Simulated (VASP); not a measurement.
# ScCu3 (I4/mmm) in VASP: a series of runs

ScCu3 is run at these levels: PBEsol; tasks: single point.

Program: VASP 6.6.1. These are calculated values, not measurements. Logs are shortened: lines on timing, memory, paths and dates and some standing lists are left out, and cuts for length are marked.

## 1. The cell of the first run

It takes space group I4/mmm (No. 139, tetragonal). Conventional cell: a = 3.883 Å, b = 3.883 Å, c = 7.379 Å, α = 90.00°, β = 90.00°, γ = 90.00°. Sc (site symmetry 4/mmm) has 12 Cu at 2.68 to 2.75 Å within 3.5 Å. Within 3.5 Å of Cu (site symmetry -4m2) lie 4 Sc at 2.68 Å and 8 Cu at 2.68 to 2.75 Å. Within 3.5 Å of Cu (site symmetry 4/mmm) lie 8 Cu at 2.68 Å and 4 Sc at 2.75 Å.

## 2. Single point, PBEsol

INCAR

```
PREC     = Accurate       # precision mode
ENCUT    = 520            # plane-wave cutoff, eV
EDIFF    = 1E-6           # SCF threshold, eV
ISMEAR   = 1              # smearing method
SIGMA    = 0.15           # smearing width, eV
LREAL    = F              # projectors in reciprocal space
LASPH    = T              # aspherical terms in the spheres
NELM     = 60             # most SCF steps
ALGO     = Normal         # electronic algorithm
ISIF     = 2              # what is computed and relaxed
LWAVE    = F              # write WAVECAR
LCHARG   = F              # write CHGCAR
GGA      = PS             # functional
NBANDS   = 30             # bands
```

KPOINTS

```
Automatic mesh
0
Gamma
  8 8 8
```

POSCAR

```
ScCu3
1.0
   -1.9414730000      1.9414730000      3.6896620000
    1.9414730000     -1.9414730000      3.6896620000
    1.9414730000      1.9414730000     -3.6896620000
Sc Cu
1 3
Direct
    0.0000000000      0.0000000000      0.0000000000
    0.7500000000      0.2500000000      0.5000000000
    0.2500000000      0.7500000000      0.5000000000
    0.5000000000      0.5000000000      0.0000000000
```

Potentials or basis: VASP PAW PBE potentials, release 64 (Sc_sv, Cu).

The run is started by

```sh
> cat potpaw_PBE.64/Sc_sv/POTCAR potpaw_PBE.64/Cu/POTCAR > POTCAR
> mpirun -np 1 vasp_std > vasp.out
```

OUTCAR:

```text
PREC = Accurate
   ENCUT = 520
   EDIFF = 1E-6
   ISMEAR = 1
   LREAL = F
   LASPH = T
   NELM = 60
   ISIF = 2
   GGA = PS

 ion  position               nearest neighbor table
   1  0.000  0.000  0.000-   2 2.68   3 2.68   2 2.68   3 2.68   2 2.68   3 2.68   2 2.68   3 2.68
                             4 2.75   4 2.75   4 2.75   4 2.75
   2  0.750  0.250  0.500-   4 2.68   1 2.68   1 2.68   4 2.68   1 2.68   4 2.68   4 2.68   1 2.68
                             3 2.75   3 2.75   3 2.75   3 2.75
   3  0.250  0.750  0.500-   1 2.68   4 2.68   1 2.68   4 2.68   1 2.68   4 2.68   1 2.68   4 2.68
                             2 2.75   2 2.75   2 2.75   2 2.75
   4  0.500  0.500  0.000-   3 2.68   2 2.68   2 2.68   3 2.68   2 2.68   3 2.68   3 2.68   2 2.68
                             1 2.75   1 2.75   1 2.75   1 2.75

  LATTYP: Found a body centered tetragonal cell.
 ALAT       =     3.8829460000
 C/A-ratio  =     1.9004446624

  Lattice vectors:

 A1 = (  -1.9414730000,   1.9414730000,   3.6896620000)
 A2 = (   1.9414730000,  -1.9414730000,   3.6896620000)
 A3 = (   1.9414730000,   1.9414730000,  -3.6896620000)

Analysis of symmetry for initial positions (statically):
=====================================================================
 Subroutine PRICEL returns:
 Original cell was already a primitive cell.

 Routine SETGRP: Setting up the symmetry group for a
 body centered tetragonal supercell.

 Subroutine GETGRP returns: Found 16 space group operations
 (whereof 16 operations were pure point group operations)
 out of a pool of 16 trial point group operations.

The static configuration has the point symmetry D_4h.

Analysis of symmetry for dynamics (positions and initial velocities):
=====================================================================
 Subroutine PRICEL returns:
 Original cell was already a primitive cell.

 Routine SETGRP: Setting up the symmetry group for a
 body centered tetragonal supercell.

 Subroutine GETGRP returns: Found 16 space group operations
 (whereof 16 operations were pure point group operations)
 out of a pool of 16 trial point group operations.

The dynamic configuration has the point symmetry D_4h.

 Subroutine INISYM returns: Found 16 space group operations
 (whereof 16 operations are pure point group operations),
 and found     1 'primitive' translations

----------------------------------------------------------------------------------------

                                     Primitive cell

  volume of cell :      55.6300

  direct lattice vectors                    reciprocal lattice vectors
    -1.941473000  1.941473000  3.689662000     0.000000000  0.257536417  0.135513768
     1.941473000 -1.941473000  3.689662000     0.257536417  0.000000000  0.135513768
     1.941473000  1.941473000 -3.689662000     0.257536417  0.257536417  0.000000000

  length of vectors
     4.599156498  4.599156498  4.599156498     0.291013724  0.291013724  0.364211494

  position of ions in fractional coordinates (direct lattice)
     0.000000000  0.000000000  0.000000000
     0.750000000  0.250000000  0.500000000
     0.250000000  0.750000000  0.500000000
     0.500000000  0.500000000  0.000000000

  ion indices of the primitive-cell ions
   primitive index   ion index
                 1           1
                 2           2
                 3           3
                 4           4

----------------------------------------------------------------------------------------

 KPOINTS: Automatic mesh

Automatic generation of k-mesh.
 Grid dimensions read from file:
 generate k-points for:    8    8    8

 Generating k-lattice:

  Cartesian coordinates                     Fractional coordinates (reciprocal lattice)
     0.000000000  0.032192052  0.016939221     0.125000000  0.000000000  0.000000000
     0.032192052  0.000000000  0.016939221     0.000000000  0.125000000  0.000000000
     0.032192052  0.032192052  0.000000000     0.000000000  0.000000000  0.125000000

  Length of vectors
     0.036376715  0.036376715  0.045526437

  Shift w.r.t. Gamma in fractional coordinates (k-lattice)
     0.000000000  0.000000000  0.000000000

 Subroutine IBZKPT returns following result:
 ===========================================

 Found     59 irreducible k-points:

 Following reciprocal coordinates:
            Coordinates               Weight
  0.000000  0.000000  0.000000      1.000000
  0.125000  0.000000  0.000000      8.000000
  0.250000  0.000000  0.000000      8.000000
  0.375000  0.000000 -0.000000      8.000000
  0.500000  0.000000  0.000000      4.000000
  0.125000  0.125000  0.000000      8.000000
[... 16 lines left out ...]
  0.250000  0.125000  0.125000     16.000000
  0.375000  0.125000  0.125000      8.000000
 [... further k-points ...]
   k-points           NKPTS =     59   k-points in BZ     NKDIM =     59   number of bands    NBANDS=     30
   number of dos      NEDOS =    301   number of ions     NIONS =      4
[... 36 lines left out ...]
     AMIX_MAG =   1.60;   BMIX_MAG =  1.00
  volume/ion in A,a.u.               =      13.91        93.85
  Fermi-wavevector in a.u.,A,eV,Ry     =   1.513989  2.861024 31.186754  2.292162
  Thomas-Fermi vector in A             =   2.623706
   LORBIT       =      0    0 simple, 1 ext, 2 COOP (PROOUT), +10 PAW based schemes
   GGA     = PS    functional components
   LHFCALC =     F    Hartree Fock is set to
   AEXX    =    0.0000 exact exchange contribution
   IVDW    =     0    specifies the selected vdW correction
   LEPSILON=     F    determine dielectric tensor
   LRPA    =     F    only Hartree local field effects (RPA)
 non-spin polarized calculation
 Methfessel and Paxton  Order N= 1 SIGMA  =   0.15
  energy-cutoff  :      520.00
  volume of cell :       55.63
 maximum number of plane-waves:      1541
 NGX is ok and might be reduce to    36
   NGX = 17   NGY = 17   NGZ = 17

 number of electron      43.9999977 magnetization

 Free energy of the ion-electron system (eV)
  ---------------------------------------------------
  ext. energy  EPLUGINS =         0.00000000
  ---------------------------------------------------
  free energy    TOTEN  =       -20.16620965 eV

  energy without entropy =      -20.16613503  energy(sigma->0) =      -20.16618478

 E-fermi :   6.5645     XC(G=0): -12.1902

 val. band max:        6.5521111126   @ k =   0.5000   0.2500   0.1250
 cond. band min:       6.5693233719   @ k =   0.3750   0.1250   0.1250
 fundamental gap:      0.0172122593
 Fermi energy:         6.5644689177

 k-point     1 :       0.0000    0.0000    0.0000
  band No.  band energies     occupation
      1     -42.5513      2.00000
      2     -21.3449      2.00000
      3     -21.2879      2.00000
      4     -21.2879      2.00000
      5      -1.7091      2.00000
      6       2.0092      2.00000
[... 22 lines left out ...]
     29      12.6498      0.00000
     30      14.3074      0.00000

 k-point     2 :       0.1250    0.0000    0.0000
  band No.  band energies     occupation
      1     -42.5509      2.00000
      2     -21.3457      2.00000
      3     -21.2952      2.00000
      4     -21.2878      2.00000
      5      -1.4871      2.00000
      6       2.0890      2.00000
[... 22 lines left out ...]
     29      12.9273      0.00000
     30      13.4309      0.00000

 k-point     3 :       0.2500    0.0000    0.0000
  band No.  band energies     occupation
      1     -42.5498      2.00000
      2     -21.3477      2.00000
      3     -21.3127      2.00000
      4     -21.2875      2.00000
      5      -0.8462      2.00000
      6       2.3058      2.00000
[... 22 lines left out ...]
     29      13.1805      0.00000
     30      13.9501      0.00000

 k-point     4 :       0.3750    0.0000   -0.0000
  band No.  band energies     occupation
      1     -42.5487      2.00000
      2     -21.3504      2.00000
      3     -21.3293      2.00000
      4     -21.2872      2.00000
      5       0.1304      2.00000
      6       2.2958      2.00000
[... 616 lines left out ...]
     29      12.5172      0.00000
     30      13.0950      0.00000

 k-point    23 :       0.2500    0.1250    0.1250
  band No.  band energies     occupation
      1     -42.5475      2.00000
      2     -21.3478      2.00000
      3     -21.3266      2.00000
      4     -21.3088      2.00000
      5       0.6214      2.00000
      6       2.1437      2.00000
[... 22 lines left out ...]
     29      12.3244      0.00000
     30      13.1880      0.00000

 k-point    24 :       0.3750    0.1250    0.1250
  band No.  band energies     occupation
      1     -42.5471      2.00000
      2     -21.3485      2.00000
      3     -21.3326      2.00000
      4     -21.3084      2.00000
      5       1.3363      2.00000
      6       1.7329      2.00000
[... 22 lines left out ...]
     29      12.2731      0.00000
     30      13.2106      0.00000

 [... further k-points ...]

------------------------ aborting loop because EDIFF is reached ----------------------------------------

  FORCE on cell =-STRESS in cart. coord.  units (eV):
  Direction    XX          YY          ZZ          XY          YZ          ZX
  --------------------------------------------------------------------------------------
  -------------------------------------------------------------------------------------
  Total       -0.6600758     -0.6600758     -0.6328651      0.0000000     -0.0000000      0.0000000
  in kB      -19.0105677    -19.0105677    -18.2268835      0.0000000     -0.0000000      0.0000000
  external PRESSURE =     -18.7493396 kB  Pullay stress =       0.0000000 kB

 VOLUME and BASIS-vectors are now :
 -----------------------------------------------------------------------------
  energy-cutoff  :      520.00
  volume of cell :       55.63
      direct lattice vectors                 reciprocal lattice vectors
    -1.941473000  1.941473000  3.689662000     0.000000000  0.257536417  0.135513768
     1.941473000 -1.941473000  3.689662000     0.257536417  0.000000000  0.135513768
     1.941473000  1.941473000 -3.689662000     0.257536417  0.257536417  0.000000000

 POSITION                                       TOTAL-FORCE (eV/Angst)
 -----------------------------------------------------------------------------------
      0.00000      0.00000      0.00000        -0.000000      0.000000     -0.000000
      0.00000      1.94147      1.84483         0.000000      0.000000      0.000000
      1.94147      0.00000      1.84483        -0.000000     -0.000000      0.000000
      0.00000      0.00000      3.68966        -0.000000      0.000000     -0.000000
 -----------------------------------------------------------------------------------
    total drift:                               -0.000000      0.000000      0.000000

  FREE ENERGIE OF THE ION-ELECTRON SYSTEM (eV)
  ---------------------------------------------------
  free  energy   TOTEN  =       -20.1662096543 eV

  energy  without entropy=      -20.1661350324  energy(sigma->0) =      -20.16618478
```

It took 83 s on 1 thread of Intel Xeon 6975P-C (Granite Rapids), shared host; peak memory 0.25 GiB.

What came out:

* Free energy: -20.1662 eV
* Pressure: -1.9 GPa
* Band gap on the k mesh: zero (bands 22 and 23 overlap by 1.80 eV)

Caveat: the PAW data sets were made with another functional, which shifts forces and pressure a little.

## 3. Single point, PBEsol

This run uses another cell than the first one, of 14.19 Å³/atom.

INCAR

```
SYSTEM = ScCu3
PREC     = Accurate       ! precision mode
ENCUT    = 520            ! plane-wave cutoff, eV
EDIFF    = 1E-6           ! SCF threshold, eV
ISMEAR   = 1              ! smearing method
SIGMA    = 0.15           ! smearing width, eV
LREAL    = .FALSE.        ! projectors in reciprocal space
LASPH    = .TRUE.         ! aspherical terms in the spheres
NELM     = 80             ! most SCF steps
ALGO     = Normal         ! electronic algorithm
ISIF     = 2              ! what is computed and relaxed
LWAVE    = .FALSE.        ! write WAVECAR
LCHARG   = .TRUE.         ! write CHGCAR
GGA      = PS             ! functional
LELF     = .TRUE.         ! ELF
LVHAR    = .TRUE.       
NBANDS   = 30             ! bands
```

KPOINTS

```
Automatic mesh
0
G
  8 8 8
  0 0 0
```

POSCAR

```
ScCu3
1.0
   -1.9543308118      1.9543308118      3.7140975598
    1.9543308118     -1.9543308118      3.7140975598
    1.9543308118      1.9543308118     -3.7140975598
Sc Cu
1 3
Direct
    0.0000000000      0.0000000000      0.0000000000
    0.7500000000      0.2500000000      0.5000000000
    0.2500000000      0.7500000000      0.5000000000
    0.5000000000      0.5000000000      0.0000000000
```

Potentials or basis: VASP PAW PBE potentials, release 64 (Sc_sv, Cu).

The run is started by

```sh
> cat potpaw_PBE.64/Sc_sv/POTCAR potpaw_PBE.64/Cu/POTCAR > POTCAR
> mpirun -np 1 vasp_std > vasp.out
```

Wall time 86 s (1 thread of Intel Xeon 6975P-C (Granite Rapids), shared host); peak memory 0.25 GiB.

Results (log left out):

| Item | Value |
| --- | --- |
| Free energy | -20.1464 eV |
| Pressure | -4.0 GPa |
| Band gap on the k mesh | zero (bands 22 and 23 overlap by 1.78 eV) |

Stress tensor (GPa, compression positive):
```
-4.07  0.00  0.00
 0.00 -4.07  0.00
 0.00  0.00 -3.99
```

Levels at points of the mesh, in eV from the Fermi level:
| k point | band 19 | band 20 | band 21 | band 22 | band 23 | band 24 | band 25 | band 26 |
| --- | --- | --- | --- | --- | --- | --- | --- | --- |
| (0.00, 0.00, 0.00) | -2.46 | -2.11 | 0.81 | 0.88 | 0.88 | 1.40 | 2.31 | 2.90 |
| (0.50, 0.00, 0.00) | -2.59 | -2.25 | -1.99 | -0.60 | 0.78 | 2.10 | 2.24 | 2.36 |
| (0.50, 0.50, 0.00) | -2.40 | -2.27 | -0.95 | -0.66 | -0.22 | -0.16 | 1.54 | 1.70 |
| (0.50, 0.50, 0.50) | -2.31 | -2.27 | -2.11 | 0.89 | 1.39 | 1.39 | 2.53 | 2.61 |

Caveat: the cell stands under tension; the PAW data sets were made with another functional, which shifts forces and pressure a little.

## 4. Single point, PBEsol

This run uses another cell than the first one, of 14.46 Å³/atom.

INCAR

```
  PREC = Accurate
  ENCUT = 520
  EDIFF = 1E-6
  ISMEAR = 1
  SIGMA = 0.15
  LREAL = False
  LASPH = True
  NELM = 60
  ALGO = Normal
  ISIF = 2
  LWAVE = False
  LCHARG = False
  GGA = PS
  NBANDS = 30
```

KPOINTS

```
Automatic mesh
0
Gamma
  8 8 8
```

POSCAR

```
ScCu3
1.0
   -1.9670216272      1.9670216272      3.7382157522
    1.9670216272     -1.9670216272      3.7382157522
    1.9670216272      1.9670216272     -3.7382157522
Sc Cu
1 3
Direct
    0.0000000000      0.0000000000      0.0000000000
    0.7500000000      0.2500000000      0.5000000000
    0.2500000000      0.7500000000      0.5000000000
    0.5000000000      0.5000000000      0.0000000000
```

The run is started by

```sh
> cat potpaw_PBE.64/Sc_sv/POTCAR potpaw_PBE.64/Cu/POTCAR > POTCAR
> mpirun -np 1 vasp_std > vasp.out
```

It took 82 s on 1 thread of Intel Xeon 6975P-C (Granite Rapids), shared host; peak memory 0.26 GiB.

Results (log left out):

```yaml
Free_energy: -20.1125 eV
Pressure: -6.0 GPa
Band_gap_on_the_k_mesh: zero (bands 22 and 23 overlap by 1.77 eV)
```

Stress tensor (GPa, compression positive):
```
-5.99  0.00  0.00
 0.00 -5.99  0.00
 0.00  0.00 -5.90
```

Levels at points of the mesh, in eV from the Fermi level:
```
           k point  band 18  band 19  band 20  band 21  band 22  band 23  band 24  band 25  band 26  band 27
(0.00, 0.00, 0.00)    -2.45    -2.42    -2.08     0.81     0.88     0.88     1.37     2.29     2.84     5.71
(0.50, 0.00, 0.00)    -2.59    -2.54    -2.22    -1.97    -0.57     0.78     2.07     2.20     2.30     2.78
(0.50, 0.50, 0.00)    -2.38    -2.36    -2.24    -0.96    -0.62    -0.22    -0.17     1.51     1.67     2.83
(0.50, 0.50, 0.50)    -2.27    -2.27    -2.23    -2.08     0.87     1.38     1.38     2.48     2.56     2.56
```

Caveat: the cell stands under tension; the PAW data sets were made with another functional, which shifts forces and pressure a little.

## 5. Single point, PBEsol

This run uses another cell than the first one, of 14.74 Å³/atom.

INCAR

```
  PREC = Accurate
  ENCUT = 520
  EDIFF = 1E-6
  ISMEAR = 1
  SIGMA = 0.15
  LREAL = F
  LASPH = T
  NELM = 80
  ALGO = Normal
  ISIF = 2
  LWAVE = F
  LCHARG = F
  GGA = PS
  NBANDS = 30
```

KPOINTS

```
regular mesh
0
Gamma
  8 8 8
```

POSCAR

```
ScCu3
1.0
   -1.9795507652      1.9795507652      3.7620266856
    1.9795507652     -1.9795507652      3.7620266856
    1.9795507652      1.9795507652     -3.7620266856
Sc Cu
1 3
Direct
    0.0000000000      0.0000000000      0.0000000000
    0.7500000000      0.2500000000      0.5000000000
    0.2500000000      0.7500000000      0.5000000000
    0.5000000000      0.5000000000      0.0000000000
```

The run is started by

```sh
> cat potpaw_PBE.64/Sc_sv/POTCAR potpaw_PBE.64/Cu/POTCAR > POTCAR
> mpirun -np 1 vasp_std > vasp.out
```

Wall time 84 s (1 thread of Intel Xeon 6975P-C (Granite Rapids), shared host); peak memory 0.25 GiB.

It converged, with:

- Free energy: -20.0660 eV
- Pressure: -7.7 GPa
- Band gap on the k mesh: zero (bands 22 and 23 overlap by 1.77 eV)

Stress tensor (GPa, compression positive):
```
-7.71  0.00  0.00
 0.00 -7.71  0.00
 0.00  0.00 -7.61
```

Levels at points of the mesh, in eV from the Fermi level:
```csv
k point,band 18,band 19,band 20,band 21,band 22,band 23,band 24,band 25,band 26,band 27
"(0.00, 0.00, 0.00)",-2.41,-2.38,-2.05,0.80,0.87,0.87,1.35,2.28,2.78,5.59
"(0.50, 0.00, 0.00)",-2.55,-2.50,-2.19,-1.94,-0.55,0.78,2.03,2.17,2.25,2.72
"(0.50, 0.50, 0.00)",-2.34,-2.32,-2.20,-0.96,-0.59,-0.21,-0.18,1.49,1.64,2.77
"(0.50, 0.50, 0.50)",-2.24,-2.24,-2.20,-2.05,0.85,1.38,1.38,2.43,2.51,2.51
```

Caveat: the cell stands under tension; the PAW data sets were made with another functional, which shifts forces and pressure a little.

## 6. Overview

| cell | gap on the mesh (eV) | pressure (GPa) |
| --- | --- | --- |
| a = 4.599 Å, angles 130.1, 130.1, 73.3°, 4 atoms | none | -1.9 |
| a = 4.630 Å, angles 130.1, 130.1, 73.3°, 4 atoms | none | -4.0 |
| a = 4.660 Å, angles 130.1, 130.1, 73.3°, 4 atoms | none | -6.0 |
| a = 4.689 Å, angles 130.1, 130.1, 73.3°, 4 atoms | none | -7.7 |

Alike in all rows: task single point; level PBEsol; potentials or basis VASP PAW PBE potentials, release 64 (Sc_sv, Cu); no spin polarisation; k mesh 8 × 8 × 8; cutoff (eV) 520; smearing methfessel-paxton 0.15 eV.

Caveats: the PAW data sets were made with another functional, which shifts forces and pressure a little; the cell stands under tension (at least some runs).

Absolute energies hang on the potentials; compare differences alone.

The gap in the log of VASP goes by the Fermi energy; the results here count the filled bands.